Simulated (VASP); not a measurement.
# Vibrations of BPO4: a test of the settings, part 3 of 3

Aim: test the modes of BPO4 against the numerical settings. The starting structure is a measured crystal structure from the Crystallography Open Database.

VASP 6.6.1.

Results so far: reference A (3) 1117.4 cm⁻¹; a 4×4×4 mesh A (3) 1117.4 cm⁻¹.

The database entry behind the starting cell is an old determination (1934), so it need not match the best structure at ambient conditions.

**4. Modes with a cutoff of 400 eV**

Level of this step: LDA; plane waves and PAW (P, O, B) (VASP).

Against step 2 the input has ENCUT = 400.

INCAR reads:

```
SYSTEM = BPO4
PREC = Accurate
ENCUT = 400
EDIFF = 1E-08
NELM = 100
ISMEAR = 0
SIGMA = 0.03
LREAL = .FALSE.
ALGO = Normal
GGA = CA
NBANDS = 22
LORBIT = 11
LWAVE = .FALSE.
LCHARG = .FALSE.
KPAR = 4
IBRION = 8
LEPSILON = .TRUE.
ISIF = 2
```

POSCAR reads:

```
BPO4
1.0
   -2.1583915058      2.1583915054      3.3139710465
    2.1583915058     -2.1583915054      3.3139710465
    2.1583915054      2.1583915058     -3.3139710465
P O B
1 4 1
Direct
    0.0000000000      0.0000000000      0.0000000000
    0.0132961121      0.6138199465      0.8809516569
    0.8676555448      0.9867038879      0.6005238344
    0.7328682896      0.1323444552      0.1190483431
    0.3861800535      0.2671317104      0.3994761656
    0.7500000000      0.2500000000      0.5000000000
```

KPOINTS reads:

```
Automatic mesh
0
Gamma
8 8 8
0 0 0
```

Potentials, in the order of the species: P, O and B (LDA family, release 64).

Command:

```sh
mpirun -np 4 vasp_std
```

Output:

```text
[... set-up lines as in an earlier step ...]
 entering main loop
       N       E                     dE             d eps       ncg     rms          rms(c)
DAV:   1     0.146065370361E+03    0.14607E+03   -0.15399E+04  3432   0.111E+03
DAV:   2    -0.480225993163E+02   -0.19409E+03   -0.18884E+03  4596   0.287E+02
DAV:   3    -0.556851281909E+02   -0.76625E+01   -0.76398E+01  4368   0.602E+01
DAV:   4    -0.557541877757E+02   -0.69060E-01   -0.69025E-01  4200   0.639E+00
[...]
DAV:  12    -0.508600841251E+02   -0.16493E-05   -0.25221E-06  4230   0.114E-02    0.246E-03
DAV:  13    -0.508600842307E+02   -0.10551E-06   -0.41084E-07  4302   0.485E-03    0.198E-03
DAV:  14    -0.508600842248E+02    0.58544E-08   -0.55821E-08  4332   0.178E-03
   1 F= -.50860084E+02 E0= -.50860084E+02  d E =-.138690E-21
 Linear response reoptimize wavefunctions to high precision
DAV:   1    -0.508600842255E+02   -0.72578E-09   -0.25180E-09  3054   0.369E-04
DAV:   2    -0.508600842255E+02    0.24556E-10   -0.19059E-10  2862   0.106E-04
 Linear response G [H, r] |phi>, progress :
  Direction:   1
[...]
RMM:  12    -0.400535152646E-01   -0.88022E-08    0.18302E-08 20523   0.411E-05    0.105E-06
 first order change of Fermi-energy  -0.15191E+00
 force on displaced ion       6 direction 1 : -29.037  -0.003  -0.000
 Born effective charge ion    6 direction 1 :   2.682  -0.523  -0.000
 Linear response progress:
  Degree of freedom:   7/  7
       N       E                     dE             d eps       ncg     rms          rms(c)
RMM:   1    -0.540934256375E-01   -0.54093E-01    0.62938E-02 18987   0.201E+00
RMM:   2    -0.401325340663E-01    0.13961E-01   -0.49998E-03 11619   0.526E-01    0.173E-01
RMM:   3    -0.398031984860E-01    0.32934E-03   -0.37620E-04 11556   0.119E-01    0.980E-02
RMM:   4    -0.397687471921E-01    0.34451E-04   -0.27293E-04 11389   0.955E-02    0.173E-02
[...]
RMM:  11    -0.397550722020E-01   -0.28948E-07    0.27208E-09 11983   0.436E-05    0.367E-06
RMM:  12    -0.397550575934E-01    0.14609E-07    0.53471E-08 12375   0.369E-05    0.727E-07
RMM:  13    -0.397550507546E-01    0.68388E-08    0.17524E-08  9542   0.329E-05    0.265E-07
 first order change of Fermi-energy  -0.23423E+01
 force on displaced ion       6 direction 3 :  -0.000   0.000 -29.285
 Born effective charge ion    6 direction 3 :   0.000   0.000   2.807
 Born effective charges drift removed
 Linear response finished
```

It took 10 min on 4 MPI ranks of Intel Xeon Platinum 8488C (Sapphire Rapids), shared host; peak memory 3.2 GiB; 41 min of CPU time.

From OUTCAR (step 4):

```text
  Total       -2.2904558     -2.2904558     -2.3027737     -0.0000000      0.0000000     -0.0000000
  in kB      -59.4242010    -59.4242010    -59.7437788     -0.0000003      0.0000000     -0.0000000
  external PRESSURE =     -59.5307269 kB  Pullay stress =       0.0000000 kB

 POSITION                                       TOTAL-FORCE (eV/Angst)
 -----------------------------------------------------------------------------------
      0.00000      0.00000      0.00000         0.000000     -0.000000     -0.000000
      3.19760      0.60527     -0.84120        -0.003136     -0.019385     -0.001468
      1.55312      1.03921      4.15517         0.019385     -0.003136      0.001468
     -1.03921      1.55312      2.47277         0.003136      0.019385     -0.001468
      0.60527      1.11918      0.84120        -0.019385      0.003136      0.001468
     -0.00000      2.15839      1.65699        -0.000000     -0.000000     -0.000000
 -----------------------------------------------------------------------------------
    total drift:                               -0.000003     -0.000002     -0.000001

 MACROSCOPIC STATIC DIELECTRIC TENSOR (including local field effects in DFT)
 ------------------------------------------------------
           2.635846    -0.000000     0.000000
           0.000000     2.635846    -0.000000
           0.000000    -0.000000     2.657978
 ------------------------------------------------------

 MACROSCOPIC STATIC DIELECTRIC TENSOR IONIC CONTRIBUTION
 ------------------------------------------------------
           2.022812     0.000000     0.000000
           0.000000     2.022812    -0.000000
           0.000000    -0.000000     2.428233
 ------------------------------------------------------

[... 1 part as in an earlier step ...]

[... 1 further part left out ...]
```

With a cutoff of 400 eV the modes are at the top A (3) 1114.2, E (4) 1072.0 cm⁻¹, at the bottom A (1) 446.4, E (1) 231.9 cm⁻¹, with 7 more of the listed ones between; the largest shift is -3.2 cm⁻¹, in A (3), from the reference.

**5. Modes with a 10×10×10 mesh**

Against step 2 the input has a 10×10×10 mesh.

INCAR, as its differences from that of step 4:

```diff
@@ -2,3 +2,3 @@
 PREC = Accurate
-ENCUT = 400
+ENCUT = 520
 EDIFF = 1E-08
```

POSCAR is that of step 4.

KPOINTS reads:

```
Automatic mesh
0
Gamma
10 10 10
0 0 0
```

Command:

```sh
mpirun -np 4 vasp_std
```

Output:

```text
[... set-up lines as in an earlier step ...]
 entering main loop
       N       E                     dE             d eps       ncg     rms          rms(c)
DAV:   1     0.172891263113E+03    0.17289E+03   -0.17726E+04  6336   0.137E+03
DAV:   2    -0.467447148270E+02   -0.21964E+03   -0.21263E+03  8406   0.315E+02
DAV:   3    -0.557133275552E+02   -0.89686E+01   -0.89396E+01  8052   0.667E+01
DAV:   4    -0.557965615243E+02   -0.83234E-01   -0.83191E-01  7788   0.722E+00
[...]
DAV:  12    -0.507767149920E+02   -0.15984E-05   -0.29788E-06  7824   0.123E-02    0.235E-03
DAV:  13    -0.507767151005E+02   -0.10847E-06   -0.40145E-07  7920   0.487E-03    0.199E-03
DAV:  14    -0.507767150953E+02    0.52419E-08   -0.57321E-08  8022   0.183E-03
   1 F= -.50776715E+02 E0= -.50776715E+02  d E =-.126229E-12
 Linear response reoptimize wavefunctions to high precision
DAV:   1    -0.507767150960E+02   -0.73805E-09   -0.26374E-09  5646   0.388E-04
DAV:   2    -0.507767150960E+02   -0.81855E-11   -0.18768E-10  5352   0.109E-04
 Linear response G [H, r] |phi>, progress :
  Direction:   1
[...]
RMM:  14    -0.401655273996E-01   -0.90086E-08    0.96306E-09 28880   0.185E-05    0.125E-07
 first order change of Fermi-energy   0.68952E-02
 force on displaced ion       6 direction 1 : -29.036  -0.001  -0.000
 Born effective charge ion    6 direction 1 :   2.681  -0.523  -0.000
 Linear response progress:
  Degree of freedom:   7/  7
       N       E                     dE             d eps       ncg     rms          rms(c)
RMM:   1    -0.542746365593E-01   -0.54275E-01    0.61986E-02 35718   0.202E+00
RMM:   2    -0.402354097834E-01    0.14039E-01   -0.49852E-03 21767   0.533E-01    0.174E-01
RMM:   3    -0.399059742248E-01    0.32944E-03   -0.34242E-04 21692   0.121E-01    0.985E-02
RMM:   4    -0.398771185573E-01    0.28856E-04   -0.25616E-04 21449   0.959E-02    0.177E-02
[...]
RMM:  13    -0.398661242503E-01    0.22576E-07    0.49742E-08 18263   0.170E-05    0.264E-07
RMM:  14    -0.398661474314E-01   -0.23181E-07    0.40580E-08 16496   0.166E-05    0.119E-07
RMM:  15    -0.398661385997E-01    0.88318E-08    0.12651E-08 16871   0.166E-05    0.649E-08
 first order change of Fermi-energy   0.30906E+01
 force on displaced ion       6 direction 3 :  -0.000  -0.000 -29.285
 Born effective charge ion    6 direction 3 :   0.000   0.000   2.805
 Born effective charges drift removed
 Linear response finished
```

It took 23 min on 4 MPI ranks; peak memory 5.8 GiB.

OUTCAR, selected parts (step 5):

```text
  Total        0.0010886      0.0010886      0.0038757      0.0000000     -0.0000000      0.0000000
  in kB        0.0282435      0.0282435      0.1005511      0.0000001     -0.0000000      0.0000000
  external PRESSURE =       0.0523460 kB  Pullay stress =       0.0000000 kB

 POSITION                                       TOTAL-FORCE (eV/Angst)
 -----------------------------------------------------------------------------------
      0.00000      0.00000      0.00000        -0.000000     -0.000000      0.000000
      3.19760      0.60527     -0.84120         0.001099     -0.000961     -0.000895
      1.55312      1.03921      4.15517         0.000961      0.001099      0.000895
     -1.03921      1.55312      2.47277        -0.001099      0.000961     -0.000895
      0.60527      1.11918      0.84120        -0.000961     -0.001099      0.000895
     -0.00000      2.15839      1.65699        -0.000000     -0.000000      0.000000
 -----------------------------------------------------------------------------------
    total drift:                               -0.000001      0.000000     -0.000000

 MACROSCOPIC STATIC DIELECTRIC TENSOR IONIC CONTRIBUTION
 ------------------------------------------------------
           2.031360    -0.000000    -0.000000
           0.000000     2.031360    -0.000000
          -0.000000    -0.000000     2.435906
 ------------------------------------------------------

[... 2 parts as in an earlier step ...]

[... 1 further part left out ...]
```

With a 10×10×10 mesh the modes are at the top A (3) 1117.4, E (4) 1072.7 cm⁻¹, at the bottom A (1) 448.3, E (1) 231.2 cm⁻¹, with 7 more of the listed ones between; the largest shift is +0.1 cm⁻¹, in B (3), from the reference.

**6. Modes with finite displacements**

Against step 2 the input has IBRION = 6, NFREE = 2, POTIM = 0.015 and no LEPSILON (also changed: NSW).

INCAR, as its differences from that of step 5:

```diff
@@ -15,4 +15,6 @@
 KPAR = 4
-IBRION = 8
-LEPSILON = .TRUE.
+IBRION = 6
+NFREE = 2
+POTIM = 0.015
+NSW = 1
 ISIF = 2
```

POSCAR is that of step 5.

KPOINTS reads:

```
Automatic mesh
0
Gamma
8 8 8
0 0 0
```

Command:

```sh
mpirun -np 4 vasp_std
```

Output:

```text
[... set-up lines as in an earlier step ...]
 entering main loop
       N       E                     dE             d eps       ncg     rms          rms(c)
[... 14 cycles as in an earlier step ...]
   1 F= -.50776643E+02 E0= -.50776643E+02  d E =-.300581E-19
[... from here on, the cycles between the ionic steps are left out ...]
   2 F= -.50769820E+02 E0= -.50769820E+02  d E =-.302241E-12
   3 F= -.50769820E+02 E0= -.50769820E+02  d E =-.243823E-12
   4 F= -.50770124E+02 E0= -.50770124E+02  d E =-.329859E-26
   5 F= -.50770124E+02 E0= -.50770124E+02  d E =-.219045E-12
   6 F= -.50772429E+02 E0= -.50772429E+02  d E =-.291491E-15
   7 F= -.50772434E+02 E0= -.50772434E+02  d E =-.342754E-20
   8 F= -.50774693E+02 E0= -.50774693E+02  d E =-.814350E-17
   9 F= -.50774728E+02 E0= -.50774728E+02  d E =-.436953E-15
  10 F= -.50773815E+02 E0= -.50773815E+02  d E =-.393899E-15
  11 F= -.50773849E+02 E0= -.50773849E+02  d E =-.187326E-22
  12 F= -.50773377E+02 E0= -.50773377E+02  d E =-.152461E-13
  13 F= -.50773377E+02 E0= -.50773377E+02  d E =-.438427E-15
  14 F= -.50773349E+02 E0= -.50773349E+02  d E =-.134150E-23
  15 F= -.50773349E+02 E0= -.50773349E+02  d E =-.162680E-23
 Finite differences progress:
  Degree of freedom:   7/  7
  Displacement:        2/  2
  Total:              14/ 14
```

Run time: 9.2 min. Hardware: 4 MPI ranks; peak memory 2.3 GiB; 37 min of CPU time.

OUTCAR, selected parts (step 6):

```text
  Total       -0.1839929      0.2052725      0.0047528     -0.1227068     -0.0000000     -0.0000000
  in kB       -4.7735610      5.3256442      0.1233073     -3.1835379     -0.0000000     -0.0000000
  external PRESSURE =       0.2251301 kB  Pullay stress =       0.0000000 kB

 POSITION                                       TOTAL-FORCE (eV/Angst)
 -----------------------------------------------------------------------------------
      0.00000      0.00000      0.00000         0.000000     -0.000000     -0.199596
      3.19760      0.60527     -0.84120        -0.041525     -0.027146     -0.058939
      1.55312      1.03921      4.15517        -0.028692      0.049681     -0.060845
     -1.03921      1.55312      2.47277         0.041525      0.027146     -0.058939
      0.60527      1.11918      0.84120         0.028692     -0.049681     -0.060845
     -0.00000      2.15839      1.64199        -0.000000     -0.000000      0.439164
 -----------------------------------------------------------------------------------
    total drift:                               -0.000001     -0.000000     -0.000034

  FREE ENERGIE OF THE ION-ELECTRON SYSTEM (eV)
  ---------------------------------------------------
  free  energy   TOTEN  =       -50.7733489261 eV

  energy  without entropy=      -50.7733489261  energy(sigma->0) =      -50.77334893

[... 2 parts as in an earlier step ...]

[... 1 further part left out ...]
[key lines of the parts left out:]
E-fermi :   0.9164
```

The last energy, forces and stress in OUTCAR belong to the last displaced cell, not to that of POSCAR.

With finite displacements the modes are at the top A (3) 1117.6, E (4) 1072.8 cm⁻¹, at the bottom A (1) 448.4, E (1) 231.0 cm⁻¹, with 7 more of the listed ones between; the largest shift is -0.3 cm⁻¹, in B (2), from the reference.

**7. All runs side by side**

```
                 run   A (3)   E (4)   B (4)  E (3)  B (1)  A (2)  A (1)  E (1)                method  core minutes
           reference  1117.4  1072.7  1051.7  941.5  526.4  475.9  448.3  231.2   perturbation theory          48.5
        a 4×4×4 mesh  1117.4  1072.7  1051.6  941.5  526.4  475.9  448.4  231.3   perturbation theory          11.5
  a cutoff of 400 eV  1114.2  1072.0  1050.7  941.6  525.4  474.8  446.4  231.9   perturbation theory          41.3
     a 10×10×10 mesh  1117.4  1072.7  1051.7  941.5  526.4  475.9  448.3  231.2   perturbation theory          91.9
finite displacements  1117.6  1072.8  1051.7  941.4  526.1  475.6  448.4  231.0  finite displacements          36.9
```

Modes are in cm⁻¹, degenerate ones as one, matched between runs by symmetry and order. A number in brackets counts the listed modes of one symmetry from the lowest. The symmetry labels come from an automatic analysis and can be wrong where levels nearly coincide. Between the highest four and the lowest four, 3 more are left out. Core minutes are wall time times ranks of the run shown, on a shared host.

**8. Outcome**

```
A (3), reference            : 1117.4 cm⁻¹
E (1), reference            : 231.2 cm⁻¹
A (3), a 4×4×4 mesh         : 1117.4 cm⁻¹
E (1), a 4×4×4 mesh         : 231.3 cm⁻¹
A (3), a cutoff of 400 eV   : 1114.2 cm⁻¹
E (1), a cutoff of 400 eV   : 231.9 cm⁻¹
A (3), a 10×10×10 mesh      : 1117.4 cm⁻¹
E (1), a 10×10×10 mesh      : 231.2 cm⁻¹
A (3), finite displacements : 1117.6 cm⁻¹
E (1), finite displacements : 231.0 cm⁻¹
```

The largest change comes with a cutoff of 400 eV: -3.2 cm⁻¹ in A (3). On finer settings the modes change by up to +0.1 cm⁻¹ in B (3) with a 10×10×10 mesh. Other changes move the modes by more: -3.2 cm⁻¹ in A (3) with a cutoff of 400 eV and -0.3 cm⁻¹ in B (2) with finite displacements. The dielectric constants and Born charges in the logs aren't compared here; at a small gap they can be far off, and in a run without a gap they mean nothing. The frequencies are harmonic, and the splitting of polar modes by their long-range field is left out. Further runs on this material are not shown.

[Lines on the potential files, build, host, timing and source positions are cut from VASP's logs without a mark.]

[Logs are printed without paths, hosts, clocks, repeated set-up lines and the standing remarks that a program may print on its own settings, such as how far it seeks lower states.]

[Hosts, paths, dates, database ids (printed as entryN), source tags and the programs' standing remarks are cut or masked in the printed files.]
